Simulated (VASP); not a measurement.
# YSe (I4/mmm) in VASP: further runs, part 2 of 2

VASP 6.6.1. Earlier steps stand in the parts before.

### 6 Single point, PBEsol (strain +0.080 along x and y, -0.080 along z)

INCAR

```
PREC = Accurate
ENCUT = 520
EDIFF = 1E-6
ISMEAR = 0
SIGMA = 0.15
LREAL = F
LASPH = T
NELM = 100
ALGO = Normal
ISIF = 2
LWAVE = F
LCHARG = T
GGA = PS
LELF = T
LVHAR = T
NBANDS = 16
```

KPOINTS

```
regular mesh
0
Gamma
  14 14 14
```

POSCAR

```
YSe
1.0
    0.0000000000      3.1050000000      2.6450000000
    3.1050000000      0.0000000000      2.6450000000
    3.1050000000      3.1050000000      0.0000000000
Y Se
1 1
Direct
    0.0000000000      0.0000000000      0.0000000000
    0.5000000000      0.5000000000      0.5000000000
```

Potentials or basis: VASP PAW PBE potentials, release 64 (Y_sv, Se).

Started as:

```sh
$ cat potpaw_PBE.64/Y_sv/POTCAR potpaw_PBE.64/Se/POTCAR > POTCAR
$ mpirun -np 1 vasp_std > vasp.out
```

OUTCAR:

```text
PREC = Accurate
   ENCUT = 520
   EDIFF = 1E-6
   ISMEAR = 0
   LREAL = F
   LASPH = T
   NELM = 100
   ISIF = 2
   GGA = PS

 ion  position               nearest neighbor table
   1  0.000  0.000  0.000-   2 2.65   2 2.65   2 3.10   2 3.10   2 3.10   2 3.10
   2  0.500  0.500  0.500-   1 2.65   1 2.65   1 3.10   1 3.10   1 3.10   1 3.10

  LATTYP: Found a body centered tetragonal cell.
 ALAT       =     4.3911331112
 C/A-ratio  =     1.2047004420

  Lattice vectors:

 A1 = (   0.0000000000,  -3.1050000000,  -2.6450000000)
 A2 = (   0.0000000000,   3.1050000000,  -2.6450000000)
 A3 = (   3.1050000000,   0.0000000000,   2.6450000000)

Analysis of symmetry for initial positions (statically):
=====================================================================
 Subroutine PRICEL returns:
 Original cell was already a primitive cell.

 Routine SETGRP: Setting up the symmetry group for a
 body centered tetragonal supercell.

 Subroutine GETGRP returns: Found 16 space group operations
 (whereof 16 operations were pure point group operations)
 out of a pool of 16 trial point group operations.

The static configuration has the point symmetry D_4h.

Analysis of symmetry for dynamics (positions and initial velocities):
=====================================================================
 Subroutine PRICEL returns:
 Original cell was already a primitive cell.

 Routine SETGRP: Setting up the symmetry group for a
 body centered tetragonal supercell.

 Subroutine GETGRP returns: Found 16 space group operations
 (whereof 16 operations were pure point group operations)
 out of a pool of 16 trial point group operations.

The dynamic configuration has the point symmetry D_4h.

 Subroutine INISYM returns: Found 16 space group operations
 (whereof 16 operations are pure point group operations),
 and found     1 'primitive' translations

----------------------------------------------------------------------------------------

                                     Primitive cell

  volume of cell :      51.0010

  direct lattice vectors                    reciprocal lattice vectors
     0.000000000  3.105000000  2.645000000    -0.161030596  0.161030596  0.189035917
     3.105000000  0.000000000  2.645000000     0.161030596 -0.161030596  0.189035917
     3.105000000  3.105000000  0.000000000     0.161030596  0.161030596 -0.189035917

  length of vectors
     4.078854006  4.078854006  4.391133111     0.295966693  0.295966693  0.295966693

  position of ions in fractional coordinates (direct lattice)
     0.000000000  0.000000000  0.000000000
     0.500000000  0.500000000  0.500000000

  ion indices of the primitive-cell ions
   primitive index   ion index
                 1           1
                 2           2

----------------------------------------------------------------------------------------

 KPOINTS: regular mesh

Automatic generation of k-mesh.
 Grid dimensions read from file:
 generate k-points for:   14   14   14

 Generating k-lattice:

  Cartesian coordinates                     Fractional coordinates (reciprocal lattice)
    -0.011502185  0.011502185  0.013502565     0.071428571 -0.000000000  0.000000000
     0.011502185 -0.011502185  0.013502565    -0.000000000  0.071428571  0.000000000
     0.011502185  0.011502185 -0.013502565     0.000000000  0.000000000  0.071428571

  Length of vectors
     0.021140478  0.021140478  0.021140478

  Shift w.r.t. Gamma in fractional coordinates (k-lattice)
     0.000000000  0.000000000  0.000000000

 Subroutine IBZKPT returns following result:
 ===========================================

 Found    244 irreducible k-points:

 Following reciprocal coordinates:
            Coordinates               Weight
  0.000000  0.000000  0.000000      1.000000
  0.071429  0.000000  0.000000      8.000000
  0.142857  0.000000  0.000000      8.000000
  0.214286  0.000000  0.000000      8.000000
  0.285714  0.000000  0.000000      8.000000
  0.357143  0.000000  0.000000      8.000000
[... 16 lines left out ...]
  0.214286  0.142857  0.000000      8.000000
  0.285714  0.142857  0.000000      8.000000
 [... further k-points ...]
   k-points           NKPTS =    244   k-points in BZ     NKDIM =    244   number of bands    NBANDS=     16
   number of dos      NEDOS =    301   number of ions     NIONS =      2
   total plane-waves  NPLWV =  32400
   dimension x,y,z NGX =    30 NGY =   30 NGZ =   36
   dimension x,y,z NGXF=    60 NGYF=   60 NGZF=   72
   ions per type =               1   1
   NGX,Y,Z   is equivalent  to a cutoff of  12.23, 12.23, 13.63 a.u.
   NGXF,Y,Z  is equivalent  to a cutoff of  24.45, 24.45, 27.26 a.u.
 SYSTEM =  unknown system
   PREC   = accura    normal or accurate (medium, high low for compatibility)
   ISTART =      0    job   : 0-new  1-cont  2-samecut
   ICHARG =      2    charge: 1-file 2-atom 10-const
   ISPIN  =      1    spin polarized calculation?
   LNONCOLLINEAR =      F non collinear calculations
   LSORBIT =      F    spin-orbit coupling
   LASPH  =      T    aspherical Exc in radial PAW
   ENCUT  =  520.0 eV  38.22 Ry    6.18 a.u.   7.58  7.58  8.16*2*pi/ulx,y,z
   NELM   =    100;   NELMIN=  2; NELMDL= -5     # of ELM steps
   EDIFF  = 0.1E-05   stopping-criterion for ELM
   LREAL  =      F    real-space projection
   EDIFFG = 0.1E-04   stopping-criterion for IOM
   NSW    =      0    number of steps for IOM
   IBRION =     -1    ionic relax: 0-MD 1-quasi-New 2-CG
   NFREE  =      0    steps in history (QN), initial steepest desc. (CG)
   ISIF   =      2    stress and relaxation
   ISYM   =      2    0-nonsym 1-usesym 2-fastsym
   POTIM  = 0.5000    time-step for ionic-motion
   TEBEG  =    0.0;   TEEND  =   0.0 temperature during run
   PSTRESS=    0.0 pullay stress
   NELECT =      17.0000    total number of electrons
   NUPDOWN=      -1.0000    fix difference up-down
   EMIN   =  10.00;   EMAX   =-10.00  energy-range for DOS
   EFERMI =   0.00;   METHOD = LEGACY
   ISMEAR =     0;   SIGMA  =   0.15  broadening in eV -4-tet -1-fermi 0-gaus
   EFERMI_NEDOS =   21; number of points for ismear=-14 and -15
   IALGO  =     38    algorithm
   IMIX   =      4    mixing-type and parameters
     AMIX     =   0.40;   BMIX     =  1.00
     AMIX_MAG =   1.60;   BMIX_MAG =  1.00
  volume/ion in A,a.u.               =      25.50       172.09
  Fermi-wavevector in a.u.,A,eV,Ry     =   1.135093  2.145015 17.530243  1.288437
  Thomas-Fermi vector in A             =   2.271798
   LORBIT       =      0    0 simple, 1 ext, 2 COOP (PROOUT), +10 PAW based schemes
   GGA     = PS    functional components
   LHFCALC =     F    Hartree Fock is set to
   AEXX    =    0.0000 exact exchange contribution
   IVDW    =     0    specifies the selected vdW correction
   LEPSILON=     F    determine dielectric tensor
   LRPA    =     F    only Hartree local field effects (RPA)
 non-spin polarized calculation
 Gauss-broadening in eV      SIGMA  =   0.15
  energy-cutoff  :      520.00
  volume of cell :       51.00
 maximum number of plane-waves:      1390
   NGX = 15   NGY = 15   NGZ = 17

 number of electron      16.9999998 magnetization

 Free energy of the ion-electron system (eV)
  ---------------------------------------------------
  ext. energy  EPLUGINS =         0.00000000
  ---------------------------------------------------
  free energy    TOTEN  =       -13.86672477 eV

  energy without entropy =      -13.85291205  energy(sigma->0) =      -13.85981841

 E-fermi :   5.2748     XC(G=0):  -9.9692

 val. band max:        5.2728073082   @ k =  -0.2143   0.0714   0.0000
 cond. band min:       5.2772853579   @ k =   0.1429   0.1429   0.0000
 fundamental gap:      0.0044780497
 Fermi energy:         5.2747921153

 k-point     1 :       0.0000    0.0000    0.0000
  band No.  band energies     occupation
      1     -38.3813      2.00000
      2     -18.4269      2.00000
      3     -18.3679      2.00000
      4     -18.3679      2.00000
      5      -9.6460      2.00000
      6       2.2323      2.00000
[... 8 lines left out ...]
     15      11.5470      0.00000
     16      15.4353      0.00000
[... 419 lines left out ...]
 k-point    24 :       0.2857    0.1429    0.0000
  band No.  band energies     occupation
      1     -38.3731      2.00000
      2     -18.5557      2.00000
      3     -18.4022      2.00000
      4     -18.3970      2.00000
      5      -8.9315      2.00000
      6      -0.3427      2.00000
[... 8 lines left out ...]
     15      12.6051      0.00000
     16      12.9379      0.00000

 [... further k-points ...]
[... 5 lines left out ...]
  --------------------------------------------------------------------------------------
  -------------------------------------------------------------------------------------
  Total       -3.3012803     -3.3012803      5.3079303      0.0000000      0.0000000     -0.0000000
  in kB     -103.7084409   -103.7084409    166.7465707      0.0000000      0.0000000     -0.0000000
  external PRESSURE =     -13.5567704 kB  Pullay stress =       0.0000000 kB

 VOLUME and BASIS-vectors are now :
 -----------------------------------------------------------------------------
  energy-cutoff  :      520.00
  volume of cell :       51.00
      direct lattice vectors                 reciprocal lattice vectors
     0.000000000  3.105000000  2.645000000    -0.161030596  0.161030596  0.189035917
     3.105000000  0.000000000  2.645000000     0.161030596 -0.161030596  0.189035917
     3.105000000  3.105000000  0.000000000     0.161030596  0.161030596 -0.189035917

 POSITION                                       TOTAL-FORCE (eV/Angst)
 -----------------------------------------------------------------------------------
      0.00000      0.00000      0.00000         0.000000      0.000000     -0.000000
      3.10500      3.10500      2.64500         0.000000      0.000000      0.000000
 -----------------------------------------------------------------------------------
    total drift:                               -0.000000      0.000000      0.000000

  FREE ENERGIE OF THE ION-ELECTRON SYSTEM (eV)
  ---------------------------------------------------
  free  energy   TOTEN  =       -13.8667247725 eV

  energy  without entropy=      -13.8529120507  energy(sigma->0) =      -13.85981841
```

OSZICAR:

```text
N       E                     dE             d eps       ncg     rms          rms(c)
DAV:   1     0.593854726516E+02    0.59385E+02   -0.78012E+03  7816   0.957E+02
DAV:   2    -0.110846941855E+02   -0.70470E+02   -0.66692E+02 10640   0.200E+02
DAV:   3    -0.144996239143E+02   -0.34149E+01   -0.33904E+01 10704   0.340E+01
DAV:   4    -0.145938339783E+02   -0.94210E-01   -0.94184E-01  9824   0.553E+00
DAV:   5    -0.145957984772E+02   -0.19645E-02   -0.19645E-02 10400   0.644E-01    0.251E+01
DAV:   6    -0.139498715635E+02    0.64593E+00   -0.80049E-01  8448   0.535E+00    0.179E+01
DAV:   7    -0.138842687897E+02    0.65603E-01   -0.48584E-01 10616   0.420E+00    0.456E+00
DAV:   8    -0.138676945593E+02    0.16574E-01   -0.10670E-01  8816   0.198E+00    0.303E-01
DAV:   9    -0.138667756794E+02    0.91888E-03   -0.64937E-03  8616   0.529E-01    0.160E-01
DAV:  10    -0.138667225951E+02    0.53084E-04   -0.37454E-04 10000   0.156E-01    0.138E-01
DAV:  11    -0.138667279609E+02   -0.53659E-05   -0.56560E-05  9080   0.562E-02    0.465E-02
DAV:  12    -0.138667251008E+02    0.28602E-05   -0.86703E-06  9472   0.208E-02    0.100E-02
DAV:  13    -0.138667247725E+02    0.32823E-06   -0.45124E-07  4840   0.492E-03
   1 F= -.13866725E+02 E0= -.13859818E+02  d E =-.138127E-01
```

stdout:

```text
POSCAR found type information on POSCAR Y Se
 POSCAR found :  2 types and       2 ions
 scaLAPACK will be used
 -----------------------------------------------------------------------------
|                                                                             |
|                                                                             |
|     You enforced a specific xc type in the INCAR file but a different       |
|     I HOPE YOU KNOW WHAT YOU ARE DOING!                                     |
|                                                                             |
 -----------------------------------------------------------------------------

 LDA part: xc-table for (Slater+PW92), standard interpolation
 POSCAR, INCAR and KPOINTS ok, starting setup
 FFT: planning ... GRIDC
 FFT: planning ... GRID_SOFT
 FFT: planning ... GRID
 WAVECAR not read
 entering main loop
```

Wall time 3 min (1 thread of Intel Xeon Platinum 8259CL at 2.50GHz (Skylake/Cascade Lake), shared host); peak memory 0.37 GiB.

Results:

| Property | Result |
| --- | --- |
| Free energy | -13.8667 eV |
| Pressure | -1.4 GPa |
| Band gap on the k mesh | zero (an odd number of electrons rules out a gap without spin polarisation) |

Stress tensor (GPa, compression positive):
```
-10.37   0.00   0.00
  0.00 -10.37   0.00
  0.00   0.00  16.67
```

Levels at points of the mesh, in eV from the Fermi level:
| k point | band 7 | band 8 | band 9 | band 10 | band 11 | band 12 |
| --- | --- | --- | --- | --- | --- | --- |
| (0.00, 0.00, 0.00) | -3.04 | -2.69 | -0.82 | -0.46 | -0.46 | 0.21 |
| (0.50, 0.00, 0.00) | -4.79 | -4.70 | 1.47 | 1.83 | 2.55 | 2.55 |
| (0.50, 0.50, 0.00) | -4.17 | -4.17 | -1.92 | 1.97 | 2.11 | 2.65 |
| (0.50, 0.00, 0.50) | -3.54 | -3.45 | -1.82 | 0.85 | 2.54 | 2.79 |

Caveat: the cell differs from its parent crystal (strain +0.080 along x and y, -0.080 along z); the PAW data sets were made with another functional, which shifts forces and pressure a little.

### 7 The runs side by side

```tsv
cell	gap on the mesh (eV)	pressure (GPa)
a = 4.069, b = 4.069, c = 3.903 Å, angles 61.3, 61.3, 57.3°, 2 atoms	none	2.6
a = 4.154, b = 4.154, c = 3.903 Å, angles 62.0, 62.0, 56.0°, 2 atoms	none	0.9
a = 3.992, b = 3.992, c = 4.228 Å, angles 58.0, 58.0, 64.0°, 2 atoms	none	1.7
a = 4.069, b = 4.069, c = 4.228 Å, angles 58.7, 58.7, 62.6°, 2 atoms	none	-3.7
a = 4.079, b = 4.079, c = 4.391 Å, angles 57.4, 57.4, 65.1°, 2 atoms	none	-1.4
```

Alike in all rows: task single point; level PBEsol; potentials or basis VASP PAW PBE potentials, release 64 (Y_sv, Se); no spin polarisation; k mesh 14 × 14 × 14; cutoff (eV) 520; smearing gaussian 0.15 eV.

Caveats: the PAW data sets were made with another functional, which shifts forces and pressure a little; the cell stands under tension (at least some runs).

Absolute energies hang on the potentials; compare differences alone.
